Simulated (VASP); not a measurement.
# How smearing change a VASP run on Rb2CuNCl6

A convergence test on Rb2CuNCl6: the smearing. The atoms are off their equilibrium sites, so that forces can be compared too. The series runs use PBE, on a cell relaxed with PBE. The smearing tried: ISMEAR = -1, SIGMA = 0.01; ISMEAR = -1, SIGMA = 0.05; ISMEAR = -1, SIGMA = 0.1; ISMEAR = -1, SIGMA = 0.2; ISMEAR = -1, SIGMA = 0.5; ISMEAR = 1, SIGMA = 0.01; ISMEAR = 1, SIGMA = 0.05; ISMEAR = 1, SIGMA = 0.1; ISMEAR = 1, SIGMA = 0.2; ISMEAR = 1, SIGMA = 0.5; ISMEAR = -5. The cell is invented: it takes the structure of a Materials Project entry for Cs2CuAsCl6 (space group 225 there), with some of its atoms replaced by other elements, volume scaled by an estimate. It may not be a known or stable phase. Left out of this account: 2 further runs (self-consistent run: it shows nothing beyond the runs told; self-consistent run: a spoilt try).

Main program and level: VASP 6.6.1; PBE, no spin polarisation; plane waves and PAW (Rb_sv, Cu, Cl, N); invented cell.

Report form: the programs' logs are mostly left out.

### 1. The starting structure

Before any relaxation, the start is as follows. Symmetry: Fm-3m, No. 225, cubic system. Conventional cell: a = 9.916 Å, b = 9.916 Å, c = 9.916 Å, α = 90.00°, β = 90.00°, γ = 90.00°. Nearest to Rb lie 12 Cl at 3.51 Å. Cu has 6 Cl at 2.48 Å nearest. Nearest to Cl lie 1 N at 2.48 Å and 1 Cu at 2.48 Å and 4 Rb at 3.51 Å. Nearest to N lie 6 Cl at 2.48 Å. It derives from Cs2CuAsCl6. it takes the structure of a Materials Project entry for Cs2CuAsCl6 (space group 225 there), with some of its atoms replaced by other elements, volume scaled by an estimate. Farther neighbours and most contacts between anions are not listed.

### 2. Rough relaxation of the start cell

The start is only an estimate, so a cheap relaxation brings it near a minimum before any careful run. PBE, the usual starting point, adds the gradient of the density.

The input, INCAR:

```
SYSTEM = Rb2CuNCl6
PREC = Normal
ENCUT = 520
EDIFF = 1E-05
NELM = 60
ISMEAR = -1
SIGMA = 0.05
LREAL = .FALSE.
ALGO = Fast
GGA = PE
NBANDS = 48
LORBIT = 11
LWAVE = .FALSE.
LCHARG = .FALSE.
KPAR = 2
NCORE = 2
IBRION = 2
NSW = 40
ISIF = 3
EDIFFG = -0.04
```

The input, POSCAR:

```
Rb2CuNCl6
1.0
    0.0000000000      4.9581030000      4.9581030000
    4.9581030000      0.0000000000      4.9581030000
    4.9581030000      4.9581030000      0.0000000000
Rb Cu Cl N
2 1 6 1
Direct
    0.7500000000      0.7500000000      0.7500000000
    0.2500000000      0.2500000000      0.2500000000
    0.5000000000      0.5000000000      0.5000000000
    0.7500430000      0.2499570000      0.2499570000
    0.2499570000      0.2499570000      0.7500430000
    0.2499570000      0.7500430000      0.7500430000
    0.2499570000      0.7500430000      0.2499570000
    0.7500430000      0.2499570000      0.7500430000
    0.7500430000      0.7500430000      0.2499570000
    0.0000000000      0.0000000000      0.0000000000
```

The input, KPOINTS:

```
Automatic mesh
0
Gamma
3 3 3
0 0 0
```

The projector-augmented-wave data sets are Rb_sv, Cu, Cl and N (PBE family, release 64).

Command:

```bash
mpirun -np 4 vasp_std
```

The job ended after 48 s (4 MPI ranks of Intel Xeon 6975P-C (Granite Rapids), shared host; peak memory 0.81 GiB; 3.1 min of CPU time).

This run has no spin polarisation, although Cu can carry a moment. The k-mesh is coarse for a metal. LASPH is off, so gradient terms of the non-spherical density inside the spheres are left out; for open d or f shells this can shift gaps and moments. This relaxation is a rough one on cheap settings, only to bring the start near its minimum. After so large a change of volume the plane waves of the start cell no longer fit, so the final stress carries a basis-set error. The run keeps the 48 symmetry operations of its start, so it cannot find a distortion of lower symmetry.

Step by step:

```tsv
step	energy less that of the first step (eV)	largest force (eV/Å)	pressure (GPa)	volume (Å³)
1	0.0000	0.1031	-2.33	243.77
2	-0.1456	0.1180	-1.50	231.49
3	-0.0869	0.1755	2.34	212.15
4	-0.1713	0.1471	0.16	223.07
5	-0.1717	0.1492	0.11	223.57
6	-0.1719	0.1401	-0.19	224.07
7	-0.1773	0.1089	0.14	223.88
8	-0.1824	0.0121	0.32	223.38
9	-0.1824	0.0032	0.10	223.46
```

```tsv
conventional cell, symmetrised	before	after	change
a (Å)	9.916	9.633	-2.9 %
b (Å)	9.916	9.633	-2.9 %
c (Å)	9.916	9.633	-2.9 %
volume (Å³/atom)	24.38	22.35	-8.3 %
```

The atoms that moved most (Å, as changes of fractional coordinates times the final cell):

```tsv
atom	dx	dy	dz	length
Cl4	-0.031	0.000	0.000	0.031
Cl5	0.000	0.000	-0.031	0.031
Cl7	0.000	-0.031	0.000	0.031
Cl6	0.031	0.000	0.000	0.031
Cl8	0.000	0.031	0.000	0.031
Cl9	0.000	0.000	0.031	0.031
```

Final coordinates:

```cif
data_structure
_symmetry_space_group_name_H-M 'P 1'
_symmetry_Int_Tables_number 1
_cell_length_a 6.8114
_cell_length_b 6.8114
_cell_length_c 6.8114
_cell_angle_alpha 60.000
_cell_angle_beta 60.000
_cell_angle_gamma 60.000
_cell_volume 223.46
loop_
_atom_site_label
_atom_site_type_symbol
_atom_site_fract_x
_atom_site_fract_y
_atom_site_fract_z
_atom_site_occupancy
Rb1 Rb 0.75000 0.75000 0.75000 1
Rb2 Rb 0.25000 0.25000 0.25000 1
Cu3 Cu 0.50000 0.50000 0.50000 1
Cl4 Cl 0.75325 0.24675 0.24675 1
Cl5 Cl 0.24675 0.24675 0.75325 1
Cl6 Cl 0.24675 0.75325 0.75325 1
Cl7 Cl 0.24675 0.75325 0.24675 1
Cl8 Cl 0.75325 0.24675 0.75325 1
Cl9 Cl 0.75325 0.75325 0.24675 1
N10 N 0.00000 0.00000 0.00000 1
```

Numbers from this step:

```yaml
electrons: 76
bands: 48
irreducible_k_points: 4
symmetry_operations: 48
free_energy_toten: -29.80 eV
energy_at_zero_smearing: -29.78 eV
fermi_energy: 1.292 eV
pressure: 0.09614 GPa
metallic: yes
scf_cycles_over_all_ionic_steps: 118
```

It ends with a largest force of 0.003 eV/Å and a pressure of 0.10 GPa.

### 3. Second relaxation

A relaxation keeps the plane waves of the cell it began with, so it is repeated from the new cell, on a basis made for it.

INCAR is that of step 2.

The input, POSCAR:

```
Rb2CuNCl6
1.0
    0.0000000000      4.8164154268      4.8164154268
    4.8164154268      0.0000000000      4.8164154268
    4.8164154268      4.8164154268      0.0000000000
Rb Cu Cl N
2 1 6 1
Direct
    0.7500000000      0.7500000000      0.7500000000
    0.2500000000      0.2500000000      0.2500000000
    0.5000000000      0.5000000000      0.5000000000
    0.7532490510      0.2467509490      0.2467509490
    0.2467509490      0.2467509490      0.7532490510
    0.2467509490      0.7532490510      0.7532490510
    0.2467509490      0.7532490510      0.2467509490
    0.7532490510      0.2467509490      0.7532490510
    0.7532490510      0.7532490510      0.2467509490
    0.0000000000      0.0000000000      0.0000000000
```

KPOINTS is that of step 2.

Command:

```bash
mpirun -np 4 vasp_std
```

It took 16 s on 4 MPI ranks; peak memory 0.74 GiB.

Oxides and halides of Cu are often magnetic insulators, and a metal at this level, without U or exact exchange, may be an artefact.

Little changed from the start: no atom moved by 0.005 Å and no cell edge by 0.1 %.

This step gave:

| Quantity | Value |
| --- | --- |
| free energy (TOTEN) | -29.79 eV |
| energy at zero smearing | -29.77 eV |
| pressure | 0.1547 GPa |
| SCF cycles over all ionic steps | 38 |

It ends with a largest force of 0.012 eV/Å and a pressure of 0.15 GPa. The volume moved by under 0.01 %: the run met its threshold at the first step.

### 4. Smearing: ISMEAR = -1, SIGMA = 0.01

Smearing steadies the sum over the Fermi surface at the price of an entropy term.

The input, INCAR:

```
SYSTEM = Rb2CuNCl6
PREC = Accurate
ENCUT = 520
EDIFF = 1E-06
NELM = 100
ISMEAR = -1
SIGMA = 0.01
LREAL = .FALSE.
ALGO = Normal
GGA = PE
NBANDS = 48
LORBIT = 11
LWAVE = .FALSE.
LCHARG = .FALSE.
KPAR = 4
ISIF = 2
```

The input, POSCAR:

```
Rb2CuNCl6
1.0
    0.0000000000      4.8164154268      4.8164154268
    4.8164154268      0.0000000000      4.8164154268
    4.8164154268      4.8164154268      0.0000000000
Rb Cu Cl N
2 1 6 1
Direct
    0.7521530000      0.7454630000      0.7588560000
    0.2476110000      0.2451420000      0.2511600000
    0.5018540000      0.5019570000      0.4879290000
    0.7510290000      0.2401750000      0.2574910000
    0.2499980000      0.2554020000      0.7451750000
    0.2487820000      0.7522080000      0.7522220000
    0.2445870000      0.7426180000      0.2548610000
    0.7518600000      0.2497790000      0.7537130000
    0.7599840000      0.7457020000      0.2528220000
   -0.0062960000     -0.0021070000      0.0036180000
```

The input, KPOINTS:

```
Automatic mesh
0
Gamma
5 5 5
0 0 0
```

The structure was displaced a little from the last result, to break its symmetry.

Command:

```bash
mpirun -np 4 vasp_std
```

It took 5.1 min on 4 MPI ranks; peak memory 3.2 GiB.

Numbers from this step:

| Item | Value |
| --- | --- |
| SCF cycles | 27 |
| irreducible k-points | 63 |
| symmetry operations | 1 |
| energy at zero smearing | -29.79 eV |
| Fermi energy | 1.365 eV |
| pressure | 0.2318 GPa |

The series starts at -2.9789 eV an atom and 0.23 GPa, after 27 cycles in 5.1 min. The entropy term T·S comes to 0.14 meV an atom in size.

### 5. Smearing: ISMEAR = -1, SIGMA = 0.05

Edit INCAR of step 4 so:

```diff
@@ -6,3 +6,3 @@
 ISMEAR = -1
-SIGMA = 0.01
+SIGMA = 0.05
 LREAL = .FALSE.
```

POSCAR is that of step 4.

KPOINTS is that of step 4.

Command:

```bash
mpirun -np 4 vasp_std
```

The job ended after 4.1 min (4 MPI ranks; peak memory 3.2 GiB; 16 min of CPU time).

Against the run before the energy at zero width moves by -0.22 meV an atom and the pressure by +0.02 GPa, after 24 cycles in 4.1 min. The entropy term T·S comes to 0.99 meV an atom in size.

### 6. Smearing: ISMEAR = -1, SIGMA = 0.1

Edit INCAR of step 5 so:

```diff
@@ -6,3 +6,3 @@
 ISMEAR = -1
-SIGMA = 0.05
+SIGMA = 0.1
 LREAL = .FALSE.
```

POSCAR is that of step 5.

KPOINTS is that of step 5.

Command:

```bash
mpirun -np 4 vasp_std
```

It took 4.2 min on 4 MPI ranks; peak memory 3.2 GiB; 17 min of CPU time.

Against the run before the energy at zero width moves by +0.50 meV an atom while the pressure stays within 0.01 GPa, after 26 cycles in 4.2 min. The entropy term T·S comes to 5.43 meV an atom in size.

### 7. Smearing: ISMEAR = -1, SIGMA = 0.2

Edit INCAR of step 6 so:

```diff
@@ -6,3 +6,3 @@
 ISMEAR = -1
-SIGMA = 0.1
+SIGMA = 0.2
 LREAL = .FALSE.
```

POSCAR is that of step 6.

KPOINTS is that of step 6.

Command:

```bash
mpirun -np 4 vasp_std
```

The job ended after 5.4 min (4 MPI ranks; peak memory 3.2 GiB; 22 min of CPU time).

Against the run before the energy at zero width moves by +3.90 meV an atom and the pressure by +0.25 GPa, after 34 cycles in 5.4 min. The entropy term T·S comes to 35.51 meV an atom in size.

### 8. Smearing: ISMEAR = -1, SIGMA = 0.5

Edit INCAR of step 7 so:

```diff
@@ -6,3 +6,3 @@
 ISMEAR = -1
-SIGMA = 0.2
+SIGMA = 0.5
 LREAL = .FALSE.
```

POSCAR is that of step 7.

KPOINTS is that of step 7.

Command:

```bash
mpirun -np 4 vasp_std
```

Wall time 5.9 min (4 MPI ranks); peak memory 3.2 GiB.

Against the run before the energy at zero width moves by +20.32 meV an atom and the pressure by +1.39 GPa, after 36 cycles in 5.9 min. The entropy term T·S comes to 329.82 meV an atom in size.

### 9. Smearing: ISMEAR = 1, SIGMA = 0.01

Edit INCAR of step 8 so:

```diff
@@ -5,4 +5,4 @@
 NELM = 100
-ISMEAR = -1
-SIGMA = 0.5
+ISMEAR = 1
+SIGMA = 0.01
 LREAL = .FALSE.
```

POSCAR is that of step 8.

KPOINTS is that of step 8.

Command:

```bash
mpirun -np 4 vasp_std
```

Wall time 3.8 min (4 MPI ranks); peak memory 3.2 GiB; 15 min of CPU time.

Against the first of the series the energy at zero width moves by +0.04 meV an atom and the pressure by -0.03 GPa, after 24 cycles in 3.8 min. The entropy term T·S comes to 0.02 meV an atom in size.

### 10. Smearing: ISMEAR = 1, SIGMA = 0.05

Edit INCAR of step 9 so:

```diff
@@ -6,3 +6,3 @@
 ISMEAR = 1
-SIGMA = 0.01
+SIGMA = 0.05
 LREAL = .FALSE.
```

POSCAR is that of step 9.

KPOINTS is that of step 9.

Command:

```bash
mpirun -np 4 vasp_std
```

Elapsed: 4.5 min, on 4 MPI ranks; peak memory 3.2 GiB.

Against the run before the energy at zero width moves by -0.06 meV an atom and the pressure by +0.03 GPa, after 27 cycles in 4.5 min. The entropy term T·S comes to 0.15 meV an atom in size.

### 11. Smearing: ISMEAR = 1, SIGMA = 0.1

Edit INCAR of step 10 so:

```diff
@@ -6,3 +6,3 @@
 ISMEAR = 1
-SIGMA = 0.05
+SIGMA = 0.1
 LREAL = .FALSE.
```

POSCAR is that of step 10.

KPOINTS is that of step 10.

Command:

```bash
mpirun -np 4 vasp_std
```

Wall time 3.7 min (4 MPI ranks); peak memory 3.2 GiB; 15 min of CPU time.

Against the run before the energy at zero width moves by -0.11 meV an atom and the pressure by +0.02 GPa, after 24 cycles in 3.7 min. The entropy term T·S comes to 0.24 meV an atom in size.

### 12. Smearing: ISMEAR = 1, SIGMA = 0.2

Edit INCAR of step 11 so:

```diff
@@ -6,3 +6,3 @@
 ISMEAR = 1
-SIGMA = 0.1
+SIGMA = 0.2
 LREAL = .FALSE.
```

POSCAR is that of step 11.

KPOINTS is that of step 11.

Command:

```bash
mpirun -np 4 vasp_std
```

Elapsed: 4 min, on 4 MPI ranks; peak memory 3.3 GiB.

Against the run before the energy at zero width moves by -0.25 meV an atom and the pressure by -0.10 GPa, after 26 cycles in 4 min. The entropy term T·S comes to 0.89 meV an atom in size.

### 13. Smearing: ISMEAR = 1, SIGMA = 0.5

Edit INCAR of step 12 so:

```diff
@@ -6,3 +6,3 @@
 ISMEAR = 1
-SIGMA = 0.2
+SIGMA = 0.5
 LREAL = .FALSE.
```

POSCAR is that of step 12.

KPOINTS is that of step 12.

Command:

```bash
mpirun -np 4 vasp_std
```

Elapsed: 3.8 min, on 4 MPI ranks; peak memory 3.3 GiB; 15 min of CPU time.

Against the run before the energy at zero width moves by -0.78 meV an atom and the pressure by -0.04 GPa, after 24 cycles in 3.8 min. The entropy term T·S comes to 16.46 meV an atom in size.

### 14. Smearing: ISMEAR = -5

Edit INCAR of step 13 so:

```diff
@@ -5,4 +5,4 @@
 NELM = 100
-ISMEAR = 1
-SIGMA = 0.5
+ISMEAR = -5
+SIGMA = 0.05
 LREAL = .FALSE.
```

POSCAR is that of step 13.

KPOINTS is that of step 13.

Command:

```bash
mpirun -np 4 vasp_std
```

Run time: 4.2 min. Hardware: 4 MPI ranks; peak memory 3.3 GiB; 17 min of CPU time.

With tetrahedra the forces and stress of a metal are not exact derivatives of the energy.

Against the first of the series the energy at zero width moves by +1.01 meV an atom while the pressure stays within 0.01 GPa, after 28 cycles in 4.2 min.

### 15. The smearing series as a table

This step: convergence of PBE results with the smearing; plane waves and PAW; invented cell (VASP 6.6.1).

This step runs nothing: it gathers the runs above.

One cell and one 5×5×5 mesh. Free energy against width, by row:

```tsv
Fermi-Dirac width σ (eV)	free energy less that at the narrowest width (meV/atom)
0.01	0
0.05	-0.64
0.1	-2.37
0.2	-13.51
0.5	-140.3
```

Differences are taken from the run with ISMEAR = -1, SIGMA = 0.01. Results of the series, by row:

```tsv
setting	status	energy less the reference (meV/atom)	pressure (GPa)	largest force difference (meV/Å)	SCF cycles	wall time (s)
ISMEAR = -1, SIGMA = 0.01	converged	0	0.2318	0	27	307.1
ISMEAR = -1, SIGMA = 0.05	converged	-0.2199	0.2484	5.501	24	248
ISMEAR = -1, SIGMA = 0.1	converged	0.2756	0.2438	15.15	26	254
ISMEAR = -1, SIGMA = 0.2	converged	4.171	0.4953	55.24	34	324
ISMEAR = -1, SIGMA = 0.5	converged	24.49	1.883	323.9	36	356.1
ISMEAR = 1, SIGMA = 0.01	converged	0.04195	0.2065	4.793	24	229
ISMEAR = 1, SIGMA = 0.05	converged	-0.02104	0.2383	1.838	27	272
ISMEAR = 1, SIGMA = 0.1	converged	-0.1332	0.2614	6.266	24	223
ISMEAR = 1, SIGMA = 0.2	converged	-0.3835	0.1593	13.15	26	243
ISMEAR = 1, SIGMA = 0.5	converged	-1.162	0.1237	17.21	24	230
ISMEAR = -5	converged	1.006	0.2287	46.57	28	251
```

### 16. Outcome

| Quantity | Value |
| --- | --- |
| spread of the pressure over the smearing | 1.76 GPa |
| spread of the energy over the smearing | 25.7 meV/atom |

The usual rule keeps the entropy term T·S under 1 meV an atom, which holds up to a width of 0.05 eV for Fermi-Dirac and 0.2 eV for first-order Methfessel-Paxton. That rule is made for Methfessel-Paxton; with the other schemes the zero-width estimate is the energy to use. Farthest in energy from the narrowest smearing lies ISMEAR = -1, SIGMA = 0.5 (+24.5 meV an atom, +1.65 GPa, 323.9 meV/Å in forces). On a fixed mesh a narrow width is not the exact answer for a metal: it samples the Fermi surface more noisily.

[Lines on the potential files, build, host, timing and source positions are cut from VASP's logs without a mark.]

[Logs are printed without paths, hosts, clocks, repeated set-up lines and the standing remarks that a program may print on its own settings, such as how far it seeks lower states.]

[Hosts, paths, dates, database ids (printed as entryN), source tags and the programs' standing remarks are cut or masked in the printed files.]

[A measured line is paired with the nearest computed mode of its activity, which favours agreement.]

[In band tables of VASP the shares of atoms and orbitals are scaled to a sum of 1 inside the atoms' spheres.]
